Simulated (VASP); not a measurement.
# RbBi2 (Fd-3m) in VASP: further runs, part 2 of 2

VASP 6.6.1. The steps go on from the part before.

## (3) Single point, LDA

This run uses another cell than the first one, of 34.35 Å³/atom.

Contents of INCAR:

```
  ALGO = Normal
  EDIFF = 1E-7
  ENCUT = 520
  ISIF = 2
  ISMEAR = -1
  LASPH = T
  LCHARG = F
  LREAL = F
  LWAVE = F
  NBANDS = 48
  NELM = 100
  PREC = Accurate
  SIGMA = 0.15
```

Contents of KPOINTS:

```
k-points
0
Gamma
  6 6 6
```

Contents of POSCAR:

```
RbBi2
1.0
    0.0000000000      4.6883509239      4.6883509239
    4.6883509239      0.0000000000      4.6883509239
    4.6883509239      4.6883509239      0.0000000000
Rb Bi
2 4
Direct
    0.5000000000      0.5000000000      0.5000000000
    0.7500000000      0.7500000000      0.7500000000
    0.6250000000      0.1250000000      0.1250000000
    0.1250000000      0.1250000000      0.1250000000
    0.1250000000      0.1250000000      0.6250000000
    0.1250000000      0.6250000000      0.1250000000
```

Potentials or basis: VASP PAW LDA potentials, release 64 (Rb_sv, Bi_d).

Started as:

```console
> cat potpaw_LDA.64/Rb_sv/POTCAR potpaw_LDA.64/Bi_d/POTCAR > POTCAR
> mpirun -np 1 vasp_std > vasp.out
```

OUTCAR:

```text
EDIFF = 1E-7
   ENCUT = 520
   ISIF = 2
   ISMEAR = -1
   LASPH = T
   LREAL = F
   NELM = 100
   PREC = Accurate

 ion  position               nearest neighbor table
   1  0.500  0.500  0.500-   4 3.89   5 3.89   4 3.89   5 3.89   3 3.89   6 3.89   3 3.89   6 3.89
                             3 3.89   6 3.89   5 3.89   4 3.89   2 4.06   2 4.06   2 4.06   2 4.06
   2  0.750  0.750  0.750-   3 3.89   6 3.89   3 3.89   6 3.89   4 3.89   5 3.89   4 3.89   5 3.89
                             5 3.89   3 3.89   4 3.89   6 3.89   1 4.06   1 4.06   1 4.06   1 4.06
   3  0.625  0.125  0.125-   4 3.32   5 3.32   6 3.32   4 3.32   5 3.32   6 3.32   2 3.89   2 3.89
                             1 3.89   1 3.89   2 3.89   1 3.89
   4  0.125  0.125  0.125-   3 3.32   5 3.32   6 3.32   5 3.32   6 3.32   3 3.32   1 3.89   2 3.89
                             1 3.89   2 3.89   1 3.89   2 3.89
   5  0.125  0.125  0.625-   4 3.32   3 3.32   4 3.32   6 3.32   6 3.32   3 3.32   1 3.89   2 3.89
                             1 3.89   2 3.89   1 3.89   2 3.89
   6  0.125  0.625  0.125-   4 3.32   5 3.32   3 3.32   4 3.32   5 3.32   3 3.32   2 3.89   2 3.89
                             1 3.89   1 3.89   1 3.89   2 3.89

  LATTYP: Found a face centered cubic cell.
 ALAT       =     9.3767018478

  Lattice vectors:

 A1 = (   0.0000000000,   4.6883509239,   4.6883509239)
 A2 = (   4.6883509239,   0.0000000000,   4.6883509239)
 A3 = (   4.6883509239,   4.6883509239,   0.0000000000)

Analysis of symmetry for initial positions (statically):
=====================================================================
 Subroutine PRICEL returns:
 Original cell was already a primitive cell.

 Routine SETGRP: Setting up the symmetry group for a
 face centered cubic supercell.

 Subroutine GETGRP returns: Found 48 space group operations
 (whereof 24 operations were pure point group operations)
 out of a pool of 48 trial point group operations.

The static configuration has the point symmetry T_d .
 The point group associated with its full space group is O_h .

Analysis of symmetry for dynamics (positions and initial velocities):
[... 134 lines left out ...]
  Thomas-Fermi vector in A             =   2.320378
   LORBIT       =      0    0 simple, 1 ext, 2 COOP (PROOUT), +10 PAW based schemes
   GGA     = CA    functional components
   LHFCALC =     F    Hartree Fock is set to
   AEXX    =    0.0000 exact exchange contribution
   IVDW    =     0    specifies the selected vdW correction
   LEPSILON=     F    determine dielectric tensor
   LRPA    =     F    only Hartree local field effects (RPA)
 non-spin polarized calculation
  energy-cutoff  :      520.00
  volume of cell :      206.11
 maximum number of plane-waves:      5577
 NGX is ok and might be reduce to    50
   NGX = 25   NGY = 25   NGZ = 25

 number of electron      77.9999995 magnetization

 Free energy of the ion-electron system (eV)
  ---------------------------------------------------
  ext. energy  EPLUGINS =         0.00000000
  ---------------------------------------------------
  free energy    TOTEN  =       -22.78956619 eV

  energy without entropy =      -22.72458857  energy(sigma->0) =      -22.75707738

 E-fermi :   5.0330     XC(G=0):  -9.5304

 val. band max:        4.6812024524   @ k =   0.5000   0.0000   0.0000
 cond. band min:       5.3694986121   @ k =  -0.3333   0.3333   0.0000
 fundamental gap:      0.6882961597
 Fermi energy:         5.0330398801

 k-point     1 :       0.0000    0.0000    0.0000
  band No.  band energies     occupation
      1     -22.4526      2.00000
      2     -22.4028      2.00000
      3     -17.8131      2.00000
      4     -17.7264      2.00000
      5     -17.7264      2.00000
      6     -17.7264      2.00000
[... 805 lines left out ...]
     47       8.9814      0.00000
     48       8.9814      0.00000

------------------------ aborting loop because EDIFF is reached ----------------------------------------

  FORCE on cell =-STRESS in cart. coord.  units (eV):
  Direction    XX          YY          ZZ          XY          YZ          ZX
  --------------------------------------------------------------------------------------
  -------------------------------------------------------------------------------------
  Total        0.1371438      0.1371438      0.1371438      0.0000000     -0.0000000      0.0000000
  in kB        1.0660962      1.0660962      1.0660962      0.0000000     -0.0000000      0.0000000
  external PRESSURE =       1.0660962 kB  Pullay stress =       0.0000000 kB

 VOLUME and BASIS-vectors are now :
 -----------------------------------------------------------------------------
  energy-cutoff  :      520.00
  volume of cell :      206.11
      direct lattice vectors                 reciprocal lattice vectors
     0.000000000  4.688350924  4.688350924    -0.106647307  0.106647307  0.106647307
     4.688350924  0.000000000  4.688350924     0.106647307 -0.106647307  0.106647307
     4.688350924  4.688350924  0.000000000     0.106647307  0.106647307 -0.106647307

 POSITION                                       TOTAL-FORCE (eV/Angst)
 -----------------------------------------------------------------------------------
      4.68835      4.68835      4.68835         0.000000      0.000000      0.000000
      7.03253      7.03253      7.03253        -0.000000     -0.000000     -0.000000
      1.17209      3.51626      3.51626        -0.000000     -0.000000     -0.000000
      1.17209      1.17209      1.17209        -0.000000     -0.000000     -0.000000
      3.51626      3.51626      1.17209        -0.000000     -0.000000     -0.000000
      3.51626      1.17209      3.51626        -0.000000     -0.000000     -0.000000
 -----------------------------------------------------------------------------------
    total drift:                                0.000000      0.000000      0.000000

  FREE ENERGIE OF THE ION-ELECTRON SYSTEM (eV)
  ---------------------------------------------------
  free  energy   TOTEN  =       -22.7895661920 eV

  energy  without entropy=      -22.7245885676  energy(sigma->0) =      -22.75707738
```

It took 2.7 min on 1 thread of Intel Xeon Platinum 8375C at 2.90GHz (Ice Lake), shared host; peak memory 0.34 GiB.

What came out:

```yaml
Free_energy: -22.7896 eV
Pressure: 0.1 GPa
Band_gap_on_the_k_mesh: zero (bands 39 and 40 overlap by 2.19 eV)
```

Levels at points of the mesh, in eV from the Fermi level:
| k point | band 35 | band 36 | band 37 | band 38 | band 39 | band 40 | band 41 | band 42 |
| --- | --- | --- | --- | --- | --- | --- | --- | --- |
| (0.00, 0.00, 0.00) | -3.29 | -3.29 | -2.38 | -2.38 | 1.08 | 3.04 | 3.04 | 3.04 |
| (0.50, 0.00, 0.00) | -2.76 | -1.53 | -0.88 | -0.88 | -0.51 | -0.51 | -0.35 | 1.95 |
| (0.50, 0.50, 0.00) | -1.02 | -1.02 | -0.91 | -0.91 | -0.54 | -0.54 | -0.48 | -0.48 |

Caveat: spin-orbit coupling is left out, which moves the levels of the heavy elements.

## (4) Single point, BLYP+D3(BJ)

This run uses another cell than the first one, of 36.09 Å³/atom.

Contents of INCAR:

```
SYSTEM = RbBi2
PREC = Accurate
ENCUT = 520
EDIFF = 1E-6
ISMEAR = -1
SIGMA = 0.15
LREAL = .False.
LASPH = .True.
NELM = 80
ALGO = Normal
ISIF = 2
LWAVE = .False.
LCHARG = .False.
GGA = B5
ALDAX = 1.0
AGGAX = 1.0
AGGAC = 1.0
ALDAC = 0.0
IVDW = 12
VDW_S6 = 1.0
VDW_S8 = 2.6996
VDW_A1 = 0.4298
VDW_A2 = 4.2359
NBANDS = 48
```

Contents of KPOINTS:

```
Automatic mesh
0
Gamma
  6 6 6
  0 0 0
```

Changes to POSCAR since step 3:

```diff
@@ -2,5 +2,5 @@
 1.0
-    0.0000000000      4.6883509239      4.6883509239
-    4.6883509239      0.0000000000      4.6883509239
-    4.6883509239      4.6883509239      0.0000000000
+    0.0000000000      4.7660344909      4.7660344909
+    4.7660344909      0.0000000000      4.7660344909
+    4.7660344909      4.7660344909      0.0000000000
 Rb Bi
```

Potentials or basis: VASP PAW PBE potentials, release 64 (Rb_sv, Bi_d).

Started as:

```console
> cat potpaw_PBE.64/Rb_sv/POTCAR potpaw_PBE.64/Bi_d/POTCAR > POTCAR
> mpirun -np 1 vasp_std > vasp.out
```

Run time: 3.4 min. Hardware: 1 thread of Intel Xeon Platinum 8375C at 2.90GHz (Ice Lake), shared host; peak memory 0.41 GiB.

The run converged. Its results:

* Free energy: -21.2249 eV
* Pressure: 0.1 GPa
* Band gap on the k mesh: zero (bands 39 and 40 overlap by 2.34 eV)
* Dispersion energy per atom: -0.882 eV

Levels at points of the mesh, in eV from the Fermi level:
| k point | band 34 | band 35 | band 36 | band 37 | band 38 | band 39 | band 40 | band 41 | band 42 | band 43 |
| --- | --- | --- | --- | --- | --- | --- | --- | --- | --- | --- |
| (0.00, 0.00, 0.00) | -3.12 | -3.12 | -3.12 | -2.24 | -2.24 | 1.31 | 2.79 | 2.79 | 2.79 | 3.71 |
| (0.50, 0.00, 0.00) | -2.62 | -2.62 | -1.49 | -0.86 | -0.86 | -0.46 | -0.46 | -0.30 | 2.18 | 2.91 |
| (0.50, 0.50, 0.00) | -3.34 | -1.03 | -1.03 | -0.86 | -0.86 | -0.51 | -0.51 | -0.43 | -0.43 | 3.66 |

Caveat: the PAW data sets were made with another functional, which shifts forces and pressure a little; spin-orbit coupling is left out, which moves the levels of the heavy elements.

## (5) Summary

```csv
level,potentials or basis,cell,gap on the mesh (eV),pressure (GPa)
PBEsol+D3(BJ),"VASP PAW PBE potentials, release 64 (Rb_sv, Bi_d)","a = 6.590 Å, angles 60.0°, 6 atoms",none,0.0
LDA,"VASP PAW LDA potentials, release 64 (Rb_sv, Bi_d)","a = 6.630 Å, angles 60.0°, 6 atoms",none,0.1
BLYP+D3(BJ),"VASP PAW PBE potentials, release 64 (Rb_sv, Bi_d)","a = 6.740 Å, angles 60.0°, 6 atoms",none,0.1
```

Alike in all rows: task single point; no spin polarisation; k mesh 6 × 6 × 6; cutoff (eV) 520; smearing fermi-dirac 0.15 eV.

Caveats: spin-orbit coupling is left out, which moves the levels of the heavy elements; the PAW data sets were made with another functional, which shifts forces and pressure a little (at least some runs).

Absolute energies hang on the potentials; compare differences alone.
